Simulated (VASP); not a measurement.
# Li (I4/mmm) in VASP: notebook

Runs on Li. Level: PBE. Tasks: single point.

Everything below comes from runs of VASP 6.6.1. Logs are shortened: lines on timing, memory, paths and dates and some standing lists are left out, and cuts for length are marked.

### Step 1. The cell of the first run

It takes space group I4/mmm (No. 139, tetragonal). Conventional cell: a = 3.447 Å, b = 3.447 Å, c = 3.500 Å, α = 90.00°, β = 90.00°, γ = 90.00°. Li (site symmetry 4/mmm) has 14 Li at 3.00 to 3.50 Å within 4.0 Å.

### Step 2. Single point, PBE (strain -0.015 along x and y, +0.000 along z)

Input file INCAR:

```
ALGO = Normal ; EDIFF = 1E-7
ENCUT = 520 ; GGA = PE
ISIF = 2 ; ISMEAR = 0
LASPH = T ; LCHARG = F
LREAL = F ; LWAVE = F
NBANDS = 8 ; NELM = 80
PREC = Accurate ; SIGMA = 0.15
```

Input file KPOINTS:

```
k-points
0
Gamma
  20 20 20
```

Input file POSCAR:

```
Li
1.0
   -1.7237500000      1.7237500000      1.7500000000
    1.7237500000     -1.7237500000      1.7500000000
    1.7237500000      1.7237500000     -1.7500000000
Li
1
Direct
    0.0000000000      0.0000000000      0.0000000000
```

Potentials or basis: VASP PAW PBE potentials, release 64 (Li_sv).

The run is started by

```console
cat potpaw_PBE.64/Li_sv/POTCAR > POTCAR
mpirun -np 1 vasp_std > vasp.out
```

OUTCAR:

```text
EDIFF = 1E-7
   ENCUT = 520
   GGA = PE
   ISIF = 2
   ISMEAR = 0
   LASPH = T
   LREAL = F
   NELM = 80
   PREC = Accurate

 ion  position               nearest neighbor table
   1  0.000  0.000  0.000-

  LATTYP: Found a body centered tetragonal cell.
 ALAT       =     3.4475000000
 C/A-ratio  =     1.0152284264

  Lattice vectors:

 A1 = (  -1.7237500000,   1.7237500000,   1.7500000000)
 A2 = (   1.7237500000,  -1.7237500000,   1.7500000000)
 A3 = (   1.7237500000,   1.7237500000,  -1.7500000000)

Analysis of symmetry for initial positions (statically):
=====================================================================
 Subroutine PRICEL returns:
 Original cell was already a primitive cell.

 Routine SETGRP: Setting up the symmetry group for a
 body centered tetragonal supercell.

 Subroutine GETGRP returns: Found 16 space group operations
 (whereof 16 operations were pure point group operations)
 out of a pool of 16 trial point group operations.

The static configuration has the point symmetry D_4h.

Analysis of symmetry for dynamics (positions and initial velocities):
=====================================================================
 Subroutine PRICEL returns:
 Original cell was already a primitive cell.

 Routine SETGRP: Setting up the symmetry group for a
 body centered tetragonal supercell.

 Subroutine GETGRP returns: Found 16 space group operations
 (whereof 16 operations were pure point group operations)
 out of a pool of 16 trial point group operations.

The dynamic configuration has the point symmetry D_4h.

 Subroutine INISYM returns: Found 16 space group operations
 (whereof 16 operations are pure point group operations),
 and found     1 'primitive' translations

----------------------------------------------------------------------------------------

                                     Primitive cell

  volume of cell :      20.7992

  direct lattice vectors                    reciprocal lattice vectors
    -1.723750000  1.723750000  1.750000000     0.000000000  0.290065265  0.285714286
     1.723750000 -1.723750000  1.750000000     0.290065265  0.000000000  0.285714286
     1.723750000  1.723750000 -1.750000000     0.290065265  0.290065265  0.000000000

  length of vectors
     3.000854566  3.000854566  3.000854566     0.407149249  0.407149249  0.410214231

  position of ions in fractional coordinates (direct lattice)
     0.000000000  0.000000000  0.000000000

  ion indices of the primitive-cell ions
   primitive index   ion index
                 1           1

----------------------------------------------------------------------------------------

 KPOINTS: k-points

Automatic generation of k-mesh.
 Grid dimensions read from file:
 generate k-points for:   20   20   20

 Generating k-lattice:

  Cartesian coordinates                     Fractional coordinates (reciprocal lattice)
     0.000000000  0.014503263  0.014285714     0.050000000 -0.000000000  0.000000000
     0.014503263  0.000000000  0.014285714    -0.000000000  0.050000000  0.000000000
     0.014503263  0.014503263  0.000000000     0.000000000  0.000000000  0.050000000

  Length of vectors
     0.020357462  0.020357462  0.020510712

  Shift w.r.t. Gamma in fractional coordinates (k-lattice)
     0.000000000  0.000000000  0.000000000

 Subroutine IBZKPT returns following result:
 ===========================================

 Found    641 irreducible k-points:

 Following reciprocal coordinates:
            Coordinates               Weight
  0.000000  0.000000  0.000000      1.000000
  0.050000  0.000000 -0.000000      8.000000
  0.100000  0.000000 -0.000000      8.000000
  0.150000 -0.000000  0.000000      8.000000
  0.200000  0.000000 -0.000000      8.000000
  0.250000 -0.000000  0.000000      8.000000
[... 16 lines left out ...]
 -0.400000  0.050000  0.000000     16.000000
 -0.350000  0.050000 -0.000000     16.000000
 [... further k-points ...]
   k-points           NKPTS =    641   k-points in BZ     NKDIM =    641   number of bands    NBANDS=      8
   number of dos      NEDOS =    301   number of ions     NIONS =      1
   total plane-waves  NPLWV =  13824
   dimension x,y,z NGX =    24 NGY =   24 NGZ =   24
   dimension x,y,z NGXF=    48 NGYF=   48 NGZF=   48
   ions per type =               1
   NGX,Y,Z   is equivalent  to a cutoff of  13.30, 13.30, 13.30 a.u.
   NGXF,Y,Z  is equivalent  to a cutoff of  26.59, 26.59, 26.59 a.u.
 SYSTEM =  unknown system
   PREC   = accura    normal or accurate (medium, high low for compatibility)
   ISTART =      0    job   : 0-new  1-cont  2-samecut
   ICHARG =      2    charge: 1-file 2-atom 10-const
   ISPIN  =      1    spin polarized calculation?
   LNONCOLLINEAR =      F non collinear calculations
   LSORBIT =      F    spin-orbit coupling
   LASPH  =      T    aspherical Exc in radial PAW
   ENCUT  =  520.0 eV  38.22 Ry    6.18 a.u.   5.58  5.58  5.58*2*pi/ulx,y,z
   NELM   =     80;   NELMIN=  2; NELMDL= -5     # of ELM steps
   EDIFF  = 0.1E-06   stopping-criterion for ELM
   LREAL  =      F    real-space projection
   EDIFFG = 0.1E-05   stopping-criterion for IOM
   NSW    =      0    number of steps for IOM
   IBRION =     -1    ionic relax: 0-MD 1-quasi-New 2-CG
   NFREE  =      0    steps in history (QN), initial steepest desc. (CG)
   ISIF   =      2    stress and relaxation
   ISYM   =      2    0-nonsym 1-usesym 2-fastsym
   POTIM  = 0.5000    time-step for ionic-motion
   TEBEG  =    0.0;   TEEND  =   0.0 temperature during run
   PSTRESS=    0.0 pullay stress
   NELECT =       3.0000    total number of electrons
   NUPDOWN=      -1.0000    fix difference up-down
   EMIN   =  10.00;   EMAX   =-10.00  energy-range for DOS
   EFERMI =   0.00;   METHOD = LEGACY
   ISMEAR =     0;   SIGMA  =   0.15  broadening in eV -4-tet -1-fermi 0-gaus
   EFERMI_NEDOS =   21; number of points for ismear=-14 and -15
   IALGO  =     38    algorithm
   IMIX   =      4    mixing-type and parameters
     AMIX     =   0.40;   BMIX     =  1.00
     AMIX_MAG =   1.60;   BMIX_MAG =  1.00
  volume/ion in A,a.u.               =      20.80       140.36
  Fermi-wavevector in a.u.,A,eV,Ry     =   0.858552  1.622427 10.029001  0.737111
  Thomas-Fermi vector in A             =   1.975773
   LORBIT       =      0    0 simple, 1 ext, 2 COOP (PROOUT), +10 PAW based schemes
   GGA     = PE    functional components
   LHFCALC =     F    Hartree Fock is set to
   AEXX    =    0.0000 exact exchange contribution
   IVDW    =     0    specifies the selected vdW correction
   LEPSILON=     F    determine dielectric tensor
   LRPA    =     F    only Hartree local field effects (RPA)
 non-spin polarized calculation
 Gauss-broadening in eV      SIGMA  =   0.15
  energy-cutoff  :      520.00
  volume of cell :       20.80
 maximum number of plane-waves:       586
   NGX = 11   NGY = 11   NGZ = 11

 number of electron       2.9999993 magnetization

 Free energy of the ion-electron system (eV)
  ---------------------------------------------------
  ext. energy  EPLUGINS =         0.00000000
  ---------------------------------------------------
  free energy    TOTEN  =        -1.90701614 eV

  energy without entropy =       -1.90165114  energy(sigma->0) =       -1.90433364

 E-fermi :   0.5635     XC(G=0):  -6.9818

 val. band max:        0.5533937634   @ k =   0.5000   0.2000   0.0000
 cond. band min:       0.5638337827   @ k =  -0.3000   0.3500   0.2500
 fundamental gap:      0.0104400193
 Fermi energy:         0.5634533102

 k-point     1 :       0.0000    0.0000    0.0000
  band No.  band energies     occupation
      1     -46.0193      2.00000
      2      -2.9721      2.00000
      3      14.8397      0.00000
      4      14.9148      0.00000
      5      14.9148      0.00000
      6      19.4941      0.00000
      7      19.4941      0.00000
      8      19.8516      0.00000

 k-point     2 :       0.0500    0.0000   -0.0000
  band No.  band energies     occupation
      1     -46.0190      2.00000
      2      -2.9256      2.00000
      3      14.5438      0.00000
      4      14.6740      0.00000
      5      14.8062      0.00000
      6      18.7347      0.00000
      7      18.9686      0.00000
      8      19.9764      0.00000

 k-point     3 :       0.1000    0.0000   -0.0000
  band No.  band energies     occupation
      1     -46.0177      2.00000
      2      -2.7858      2.00000
      3      13.5701      0.00000
      4      14.1076      0.00000
      5      14.5840      0.00000
      6      17.7876      0.00000
      7      17.9973      0.00000
      8      19.5453      0.00000

 k-point     4 :       0.1500   -0.0000    0.0000
  band No.  band energies     occupation
      1     -46.0158      2.00000
      2      -2.5525      2.00000
      3      12.1540      0.00000
      4      13.4387      0.00000
      5      14.2458      0.00000
      6      17.0904      0.00000
      7      17.2928      0.00000
      8      19.3820      0.00000

 k-point     5 :       0.2000    0.0000   -0.0000
  band No.  band energies     occupation
      1     -46.0134      2.00000
      2      -2.2260      2.00000
      3      10.5879      0.00000
      4      12.7855      0.00000
      5      13.8391      0.00000
      6      16.2931      0.00000
      7      17.0753      0.00000
      8      19.4861      0.00000
[... 177 lines left out ...]
 k-point    22 :      -0.4500    0.0500   -0.0000
  band No.  band energies     occupation
      1     -46.0028      2.00000
      2       0.2710      1.99418
      3       4.5152      0.00000
      4      10.7281      0.00000
      5      11.8974      0.00000
      6      14.8889      0.00000
      7      17.3905      0.00000
      8      21.8553      0.00000

 k-point    23 :      -0.4000    0.0500    0.0000
  band No.  band energies     occupation
      1     -46.0044      2.00000
      2      -0.3600      2.00000
      3       5.5916      0.00000
      4      10.9577      0.00000
      5      12.1011      0.00000
      6      15.1116      0.00000
      7      17.2550      0.00000
      8      21.1821      0.00000

 k-point    24 :      -0.3500    0.0500   -0.0000
  band No.  band energies     occupation
      1     -46.0065      2.00000
      2      -0.9757      2.00000
      3       6.8698      0.00000
      4      11.2951      0.00000
      5      12.4018      0.00000
      6      15.4427      0.00000
      7      17.1187      0.00000
      8      20.5471      0.00000

 [... further k-points ...]
[... 5 lines left out ...]
  --------------------------------------------------------------------------------------
  -------------------------------------------------------------------------------------
  Total       -0.0552724     -0.0552724     -0.0523807      0.0000000     -0.0000000      0.0000000
  in kB       -4.2576743     -4.2576743     -4.0349239      0.0000000     -0.0000000      0.0000000
  external PRESSURE =      -4.1834241 kB  Pullay stress =       0.0000000 kB

 VOLUME and BASIS-vectors are now :
 -----------------------------------------------------------------------------
  energy-cutoff  :      520.00
  volume of cell :       20.80
      direct lattice vectors                 reciprocal lattice vectors
    -1.723750000  1.723750000  1.750000000     0.000000000  0.290065265  0.285714286
     1.723750000 -1.723750000  1.750000000     0.290065265  0.000000000  0.285714286
     1.723750000  1.723750000 -1.750000000     0.290065265  0.290065265  0.000000000

 POSITION                                       TOTAL-FORCE (eV/Angst)
 -----------------------------------------------------------------------------------
      0.00000      0.00000      0.00000         0.000000     -0.000000      0.000000
 -----------------------------------------------------------------------------------
    total drift:                                0.000000      0.000000     -0.000000

  FREE ENERGIE OF THE ION-ELECTRON SYSTEM (eV)
  ---------------------------------------------------
  free  energy   TOTEN  =        -1.9070161370 eV

  energy  without entropy=       -1.9016511369  energy(sigma->0) =       -1.90433364
```

It took 24 s on 1 thread of Intel Xeon 6975P-C (Granite Rapids), shared host; peak memory 0.19 GiB.

Results:

```yaml
Free_energy: -1.9070 eV
Band_gap_on_the_k_mesh: zero (an odd number of electrons rules out a gap without spin polarisation)
```

Levels at points of the mesh, in eV from the Fermi level:
| k point | band 1 | band 2 | band 3 | band 4 | band 5 | band 6 |
| --- | --- | --- | --- | --- | --- | --- |
| (0.00, 0.00, 0.00) | -46.58 | -3.54 | 14.28 | 14.35 | 14.35 | 18.93 |
| (0.50, 0.00, 0.00) | -46.57 | 0.22 | 3.13 | 10.24 | 11.72 | 13.50 |
| (0.50, 0.50, 0.00) | -46.57 | 0.29 | 3.22 | 10.04 | 11.44 | 13.22 |
| (0.50, 0.50, 0.50) | -46.55 | 5.20 | 5.53 | 5.53 | 7.54 | 7.76 |

Caveat: the cell differs from its parent crystal (strain -0.015 along x and y, +0.000 along z); the cutoff is under 1.25 times the usual one of these potentials, so pressure, stress and relaxed cells hold a basis-set (Pulay) error.

### Step 3. Single point, PBE (strain +0.000 along x and y, -0.015 along z)

Input file INCAR:

```
SYSTEM = Li
  PREC = Accurate
  ENCUT = 520
  EDIFF = 1E-7
  ISMEAR = 0
  SIGMA = 0.15
  LREAL = .FALSE.
  LASPH = .TRUE.
  NELM = 100
  ALGO = Normal
  ISIF = 2
  LWAVE = .FALSE.
  LCHARG = .TRUE.
  GGA = PE
  LELF = .TRUE.
  LVHAR = .TRUE.
  NBANDS = 8
```

Input file KPOINTS:

```
regular mesh
0
G
  20 20 20
  0 0 0
```

Input file POSCAR:

```
Li
1.0
   -1.7500000000      1.7500000000      1.7237500000
    1.7500000000     -1.7500000000      1.7237500000
    1.7500000000      1.7500000000     -1.7237500000
Li
1
Direct
    0.0000000000      0.0000000000      0.0000000000
```

Potentials or basis: VASP PAW PBE potentials, release 64 (Li_sv).

The run is started by

```console
cat potpaw_PBE.64/Li_sv/POTCAR > POTCAR
mpirun -np 1 vasp_std > vasp.out
```

Wall time 22 s (1 thread of Intel Xeon 6975P-C (Granite Rapids), shared host); peak memory 0.19 GiB.

It converged, with:

* Free energy: -1.9062 eV
* Band gap on the k mesh: zero (an odd number of electrons rules out a gap without spin polarisation)

Levels at points of the mesh, in eV from the Fermi level:
| k point | band 1 | band 2 | band 3 | band 4 | band 5 | band 6 | band 7 |
| --- | --- | --- | --- | --- | --- | --- | --- |
| (0.00, 0.00, 0.00) | -46.61 | -3.52 | 14.14 | 14.14 | 14.23 | 18.63 | 18.98 |
| (0.50, 0.00, 0.00) | -46.59 | 0.27 | 3.15 | 10.00 | 11.42 | 13.19 | 16.55 |
| (0.50, 0.50, 0.00) | -46.59 | 0.20 | 3.06 | 10.20 | 11.69 | 13.47 | 16.69 |
| (0.50, 0.50, 0.50) | -46.58 | 5.26 | 5.26 | 5.59 | 7.48 | 7.69 | 13.04 |

Caveat: the cell differs from its parent crystal (strain +0.000 along x and y, -0.015 along z); the cutoff is under 1.25 times the usual one of these potentials, so pressure, stress and relaxed cells hold a basis-set (Pulay) error.
